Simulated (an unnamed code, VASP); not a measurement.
# NaI in two plane-wave programs, part 2 of 2

One calculation is typed for both programs; each brings its own data sets. How far apart do they land? The cell is taken from a series of runs on this material, whose earlier steps may have relaxed, scaled, displaced or heated it; both programs get it as it stands.

VASP 6.6.1 and the unnamed code.

So far: The structure; VASP: zone-centre phonons, LDA.

### Step 3. The unnamed code: zone-centre phonons, LDA

Level of this step: the unnamed code beside VASP: Kohn-Sham DFT, plane waves, LDA (unnamed code).

The unnamed code runs on its default PAW (the set named soft_2) files.

The same cell, functional (in two slightly different forms) and mesh now go to the unnamed code, which takes its cutoff from its data sets.

input.yaml reads:

```yaml
crystal:
  lattice:
    - [0.0, 3.1141432331, 3.1141432331]
    - [3.1141432331, 0.0, 3.1141432331]
    - [3.1141432331, 3.1141432331, 0.0]
  atoms:
    - { symbol: Na, position: [0.0, 0.0, 0.0] }
    - { symbol: I, position: [0.5, 0.5, 0.5] }
kpoints:
  mp_grid: { grid: [8, 8, 8] }
hamiltonian:
  xc: lda
scf:
  occupations: { method: fixed }
output:
  eigenvalues: true
phonons:
  method: dfpt
  dielectric: true
  rigid_motions: translations
  qmesh: [4, 4, 4]
  temperatures: { t_max: 1000, t_step: 50 }
  qpath:
    path:
      - [[0.0, 0.0, 0.0], [0.5, 0.0, 0.5], [0.625, 0.25, 0.625]]
      - [[0.375, 0.375, 0.75], [0.0, 0.0, 0.0], [0.5, 0.5, 0.5], [0.5, 0.25, 0.75], [0.5, 0.0, 0.5]]
    npoints: 10
```

Started as:

```console
dft run input.yaml --threads 4 --pin off --max-ram 16384MiB --backend cpu --events-out ev --progress --plain --runs-dir out
```

Numbers of over 12 decimals in the logs are rounded to 6 here.

Log:

```text
Engine: dft, aarch64-unknown-linux-gnu
Pseudopotentials: kind: paw
Pseudopotential: Na, paw, valence charge 9, recommended cutoff 420 eV (normal), Na.paw
Pseudopotential: I, paw, valence charge 17, recommended cutoff 420 eV (normal), I.paw
Functional definition: SPW92
  exchange = slater_x
  correlation = pw_c
Crystal: 2 atoms, lattice volume = 60.401 Å³
Basis set: ecut = 420 eV, 1243 PW (Γ), exchange–correlation on 60×60×60 points (8 copies of the dense FFT grid, shifted against one another)
Bands: 17, of which v1, the nominal top of the filled ones, is band 13 counted from 1 (12 counted from 0)
Symmetry: 48 space group operations
k-points: 59 of 512 (irreducible under 8 space group operations, time reversal used)
Non-local potential: Na, projectors of the file, l = 0: 3, l = 1: 2, l = 2: 1
Non-local potential: I, projectors of the file, l = 0: 2, l = 1: 2, l = 2: 2, l = 3: 2
PAW form: soft (Blöchl's): semilocal exchange-correlation on the pseudo side does not see the compensation charge
PAW frozen core: Na, regenerated for the run's functional, and the local potential with it (the file was generated under x = pbe(κ = 0.804, μ = 0.219515), c = pbe(β = 0.066725))
PAW frozen core: I, regenerated for the run's functional, and the local potential with it (the file was generated under x = pbe(κ = 0.804, μ = 0.219515), c = pbe(β = 0.066725))
PAW one-centre angular grid: Na, 110 points (default); XC on 64 Gauss nodes
PAW one-centre angular grid: I, 590 points (default); XC on 64 Gauss nodes
Initial density: superposition of atomic densities (neutral atoms: chi_scale 0, normalization atom), corrected by the library's trained network
Initial wavefunctions: pseudopotential atomic-orbital guess
Functional: x = slater, c = lda
SCF iter   1: F=—  HF=-8825.015695 eV  |F-HF|=—  |Δ(HF+E_count)|=         —  Δρ=5.74e-3  dr2=7.77e-3  ethr=1.77e-3  ⟨swp⟩=5.1  Hψ=4578  notcnv=0  defer=112
preconditioner: auto → none  [insulator: Δε(μ)=3.662 eV  Ē_g=10.890 eV  n_scr=14 (ndim 8)  ℏωp=13.5 eV  f_vac=0.037  ε∞_Penn≈2.5]
SCF iter   2: F=—  HF=-8825.010458 eV  |F-HF|=—  |Δ(HF+E_count)|=   5.24e-3  Δρ=1.98e-3  dr2=1.50e-3  ethr=2.99e-5  ⟨swp⟩=2.1  Hψ=2373  notcnv=0  defer=112
SCF iter   3: F=—  HF=-8825.010206 eV  |F-HF|=—  |Δ(HF+E_count)|=   2.51e-4  Δρ=6.99e-4  dr2=1.92e-4  ethr=5.79e-6  ⟨swp⟩=3.8  Hψ=1781  notcnv=0  defer=113
SCF iter   4: F=—  HF=-8825.010157 eV  |F-HF|=—  |Δ(HF+E_count)|=   4.95e-5  Δρ=2.08e-4  dr2=1.16e-5  ethr=7.38e-7  ⟨swp⟩=2.6  Hψ=1623  notcnv=0  defer=112
SCF iter   5: F=—  HF=-8825.010156 eV  |F-HF|=—  |Δ(HF+E_count)|=   6.34e-7  Δρ=9.03e-6  dr2=8.25e-8  ethr=4.47e-8  ⟨swp⟩=1.0  Hψ=1003  notcnv=0  defer=112
SCF iter   6: F=—  HF=-8825.010158 eV  |F-HF|=—  |Δ(HF+E_count)|=   1.30e-6  Δρ=1.44e-6  dr2=4.18e-10  ethr=3.17e-10  ⟨swp⟩=2.9  Hψ=1688  notcnv=0  defer=108
SCF iter   7: F=-8825.010158 eV  HF=-8825.010158 eV  |F-HF|=6.55e-11  |Δ(HF+E_count)|=  1.31e-10  Δρ=2.35e-7  dr2=6.89e-11  ethr=1.00e-12  ⟨swp⟩=9.6  Hψ=6375  notcnv=0
SCF 1 converged in 7 iterations: F = -8825.010158 eV  dr2 = 6.89e-11
  greatest PAW one-centre occupation: 1.000 electrons in one spin orbital (limit 2), on the I atom at site 1 (counted from 0), in its partial waves of l = 2
DFPT response loops at Γ: preconditioner auto → none (the input reference at scf.mixing.eps_inf says where Resta's filter doesn't serve); β = 0.50; Broyden in place of MSR1
── the response to a field inside a basis, on 8×8×8 k-points: an SCF that follows is theirs, and a resumed run solves both again ──
Bands: 14, of which v1, the nominal top of the filled ones, is band 13 counted from 1 (12 counted from 0)
k-points: 60 of 512 (irreducible under 12 space group operations)
Initial density: handed on by an earlier stage of this run
Initial wavefunctions: pseudopotential atomic-orbital guess (no wavefunctions were taken with the density)
Eigensolver: Dense (60 Hₖ)
SCF iter   1: F=—  HF=-8825.009300 eV  |F-HF|=—  |Δ(HF+E_count)|=         —  Δρ=7.12e-5  dr2=5.60e-7  ethr=1.00e-1
preconditioner: auto → none  [insulator: Δε(μ)=3.861 eV  Ē_g=9.106 eV  n_scr=14 (ndim 8)  ℏωp=13.5 eV  f_vac=0.029  ε∞_Penn≈3.2]
SCF iter   2: F=—  HF=-8825.009300 eV  |F-HF|=—  |Δ(HF+E_count)|=   2.13e-8  Δρ=3.19e-5  dr2=1.19e-7  ethr=2.15e-9
SCF iter   3: F=-8825.009300 eV  HF=-8825.009300 eV  |F-HF|=6.44e-10  |Δ(HF+E_count)|=   6.74e-8  Δρ=5.27e-6  dr2=6.41e-9  ethr=4.59e-10
SCF 1 converged in 3 iterations: F = -8825.009300 eV  dr2 = 6.41e-9
DFPT response loops at Γ: mixed as the last ones told, above
NSCF: frozen V_eff on 29 k-points
NSCF: frozen V_eff on 576 k-points
DFPT response loops at q = (0, 0, 0.25) (fractional): mixed as the last ones told, above
NSCF: frozen V_eff on 300 k-points
DFPT response loops at q = (0, 0, -0.5) (fractional): preconditioner auto → Resta (q_TF=auto, 2.371 Å⁻¹)  ε∞=4.0 (no band partly filled); β = 1.00, the filter's whole step (`scf.mixing.beta` (0.50) is not read by the response loops at its default; to damp them type it under 1.00, their step now; it binds the ground state too); Broyden in place of MSR1
NSCF: frozen V_eff on 328 k-points
[...]
Internal energy: -8825.010158 eV  (E = F + TS)
E sigma→0 (E₀):  -8825.010158 eV
Fermi energy:    3.908775 eV
--- Per-component energies (eV) ---
  E_band       = -592.806014
  E_kinetic    = 311.591399
  E_local      = -3206.837000  (includes V_loc(G=0)·N_el)
  E_nonlocal   = 31.607700
  E_hartree    = 1455.744972
  E_xc         = -166.120930
  E_vxc        = -179.204609  (∫ρ·V_xc dr)
  E_paw        = -4905.428395  (= ΣΔE_a)
  E_vpaw       = -461.453125  (= ΣTr[D̂ρ^β])
  E_aug_tail   = 0.000044  (compensation charges beyond the density's cutoff)
  E_ewald      = -2346.490053
  E_core_change = 0.922105  (= ΣΔE_core)
  E_smearing   = -0.000000  (= −TS)
  E_closure    = 0.000000  (closes the sum)
  Σ components = -8825.010158   (vs F -8825.010158, Δ=0.00e0)
--- Band table (eV; the first three rows and the last of 59) ---
  k-point 0: bands = [... 9 lower, -7.5460, 3.9088, 3.9088, 3.9088, 7.5772, 11.7428, 11.7428, 11.7428]
  k-point 1: bands = [... 9 lower, -7.4871, 3.3262, 3.8500, 3.8500, 8.1722, 11.3568, 11.9233, 11.9233]
  k-point 2: bands = [... 9 lower, -7.3377, 2.3079, 3.7162, 3.7162, 8.8632, 11.5257, 11.8579, 11.8579]
  k-point 58: bands = [... 9 lower, -6.9896, 2.1441, 2.1441, 2.7259, 9.8189, 11.3908, 11.3908, 11.9079]
--- Phonons (Γ-DFPT): 2 representative perturbations + reference, on 59 of 512 k-points (Σ response iterations 6) ---
  k mesh reduced under 8 symmetry operations, with k and −k counted as one. Each operation leaves every solved perturbation unchanged. A smaller set is not considered because the run solves the response to a homogeneous field
  ASR residual: 1.691e-4 → 0.000e0 eV/Å²; symmetrization residual: 3.434e-6 eV/Å²
  ASR residual per site (eV/Å²): 5.76e-5 1.69e-4
  Γ frequencies (cm⁻¹): 0.00 0.00 0.00 135.96 135.96 135.96
  ε∞ (high-frequency dielectric tensor):
        3.656564    -0.000000    -0.000000
       -0.000000     3.656564     0.000000
       -0.000000     0.000000     3.656564
  ε⁰ (static dielectric tensor: ions relaxed, cell fixed):
        6.691359    -0.000000     0.000000
       -0.000000     6.691359    -0.000000
        0.000000    -0.000000     6.691359
  ε⁰ − ε∞ (ionic part):
        3.034795     0.000000     0.000000
        0.000000     3.034795    -0.000000
        0.000000    -0.000000     3.034795
  softest optical mode at Γ: 135.96 cm⁻¹; the repairs (sum rule, projections) moved no ω² at Γ by more than (0.96 cm⁻¹)²
  Born effective charges Z* (e; rows j = field, columns β = displacement):
    site 0:
         1.15775   -0.00000    0.00000
         0.00000    1.15775    0.00000
         0.00000   -0.00000    1.15775
    site 1:
        -1.15775    0.00000   -0.00000
        -0.00000   -1.15775   -0.00000
        -0.00000    0.00000   -1.15775
  Z* charge neutrality: 6.182e-5 e pre-enforcement
  solved inside a basis spanned on kpoints, on 8×8×8 k-points, its susceptibility summed on 12×12×12: ε∞ is read to err by 8.2e-3, Z* by 1.7e-2 e (field_mesh: kpoints solves on kpoints); Z* is corrected for what the basis lacks
  optical modes at Γ without the LO–TO term, one row a degenerate level:
      ω (cm⁻¹)  modes    IR ((D/Å)²/amu)
        135.96      3             4.7664
  optical modes at Γ + LO–TO along q̂ = [1.0000, 0.0000, 0.0000]:
      ω (cm⁻¹)  modes    IR ((D/Å)²/amu)
        135.96      2             3.1776
        183.93      1             1.5888
  optical modes at Γ + LO–TO along q̂ = [0.0000, 1.0000, 0.0000]:
      ω (cm⁻¹)  modes    IR ((D/Å)²/amu)
        135.96      2             3.1776
        183.93      1             1.5888
  optical modes at Γ + LO–TO along q̂ = [0.0000, 0.0000, 1.0000]:
      ω (cm⁻¹)  modes    IR ((D/Å)²/amu)
        135.96      2             3.1776
        183.93      1             1.5888
--- Phonons (arbitrary-q DFPT): 8 irreducible q on the 4×4×4 mesh ---
  q = [0.0000, 0.0000, 0.0000] (star 1, of the zone-centre solve; hermiticity 5.19e-6, symmetrization 5.99e-12): -0.00 0.00 0.00 135.96 135.96 135.96
  q = [0.0000, 0.0000, 0.2500] (star 8, 2 solved perturbations on 288 of 512 k-point pairs; hermiticity 1.51e-6, symmetrization 3.02e-11): 40.76 40.76 58.71 133.21 133.21 183.97
  q = [0.0000, 0.0000, -0.5000] (star 4, 2 solved perturbations on 150 of 512 k-point pairs; hermiticity 5.94e-13, symmetrization 1.11e-11): 58.61 58.61 82.93 129.85 129.85 184.20
  q = [0.0000, 0.2500, 0.2500] (star 6, 4 solved perturbations in 528 linear systems a pass and spin channel, the states on 164 of 512 k-point pairs; hermiticity 3.54e-6, symmetrization 7.77e-13): 29.41 29.41 73.69 138.63 138.63 155.06
  q = [0.0000, 0.2500, -0.5000] (star 24, 4 solved perturbations in 1600 linear systems a pass and spin channel, the states on 512 of 512 k-point pairs; hermiticity 4.02e-6, symmetrization 6.70e-12): 49.13 61.64 66.39 135.34 138.85 157.42
  q = [0.0000, 0.2500, -0.2500] (star 12, 4 solved perturbations in 904 linear systems a pass and spin channel, the states on 288 of 512 k-point pairs; hermiticity 5.31e-6, symmetrization 1.42e-11): 43.88 59.08 77.70 128.90 141.85 164.68
  q = [0.0000, -0.5000, -0.5000] (star 3, 4 solved perturbations in 308 linear systems a pass and spin channel, the states on 95 of 512 k-point pairs; hermiticity 6.09e-6, symmetrization 1.76e-12): 36.85 36.85 56.40 140.65 140.65 147.31
  q = [0.2500, -0.5000, -0.2500] (star 6, 4 solved perturbations in 502 linear systems a pass and spin channel, the states on 164 of 512 k-point pairs; hermiticity 5.45e-6, symmetrization 1.11e-11): 50.32 50.32 68.95 141.19 144.35 144.35
  sum rule: each row above includes the acoustic sum rule's correction from the zone centre's row sums; it moved no ω² by more than (0.83 cm⁻¹)²
  mesh force constants: q→R imaginary residual 4.75e-18; ASR residual 1.691e-4 → 0.000e0 eV/Å²; symmetrization residual 1.776e-15 eV/Å²
  interpolated dispersion: 63 rows × 6 modes
  density of states and harmonic sums: on the 20×20×20 q-mesh, interpolated from the force constants of a 4×4×4 supercell (with the dipole–dipole term)
  largest difference from the sums on the solved wave vectors: F 1.45e-2 eV, S 1.86e-5 and C_V 4.00e-6 eV/K
  zero-point energy: 0.037261 eV/cell   skipped modes (ω ≤ 0): 3   left out of the sums: 6.25e-5 of the cell's modes: C_V's classical limit lies that fraction below 3 k_B per atom; for a crystal, a wire or a layer, F and S can be off by more, and a phonons.interpolated_qmesh denser along its periods is the remedy for the sampling
[key lines of the parts left out:]
SCF converged after 7 iterations
Free energy (F): -8825.010158 eV
```

Run time: 95 s. Hardware: 4 threads of Arm Neoverse V2, shared host; peak memory 1.3 GiB.

Reading the cycles: dr2 is the Hartree energy of the density residual (eV), the measure of convergence; HF is the Harris–Foulkes estimate of the energy, which meets the free energy F at convergence.

### Step 4. Side by side

Known differences besides the potentials themselves: fixed occupations in the unnamed code, narrow Gaussian smearing in VASP; VASP's run holds the zone centre alone; VASP's response is taken on the typed mesh, the unnamed code refines its own for the field response alone; the data sets hold 26 valence electrons in the unnamed code (on its default PAW (the set named soft_2) files) and 14 in VASP; the cutoff is 420 eV in the unnamed code and 500 eV in VASP; VASP's log shows a relativistic correction to its local exchange, the unnamed code's none. Total energies have different zeros and are not compared.

The two programs side by side:

```tsv
quantity	unnamed code	VASP	difference
ε∞ xx	3.66	3.65	+0.06 %
ε∞ yy	3.66	3.65	+0.06 %
ε∞ zz	3.66	3.65	+0.06 %
Born charge of Na1 (mean of the diagonal) (e)	1.16	1.16	0.00
Born charge of I2 (mean of the diagonal) (e)	-1.16	-1.16	0.00
optical mode 1 to 3 (cm⁻¹)	136.0	136.5	-0.43 %
```

Modes are paired by rising frequency, not by their patterns, so a pair may set unlike modes beside each other; they are those without the splitting of longitudinal modes.

### Step 5. Summary of results

* r.m.s. difference of the optical zone-centre modes, each program's sorted by frequency (zone-centre phonons, LDA): 0.58 cm⁻¹

What this shows: The r.m.s. difference of the optical zone-centre modes, each program's sorted by frequency is 0.58 cm⁻¹ (zone-centre phonons, LDA). The data sets hold unlike numbers of valence electrons (26 in the unnamed code and 14 in VASP), so part of the differences may come from the potentials. How closely two codes agree says nothing of how well the functional describes the real material.

[Lines on the potential files, build, host, timing and source positions are cut from VASP's logs without a mark.]

[Logs are printed without paths, hosts, clocks, repeated set-up lines and the standing remarks that a program may print on its own settings, such as how far it seeks lower states.]

[Hosts, paths, dates, database ids (printed as entryN), source tags and the programs' standing remarks are cut or masked in the printed files.]

[VASP runs that did not converge can be left out without a line of their own.]
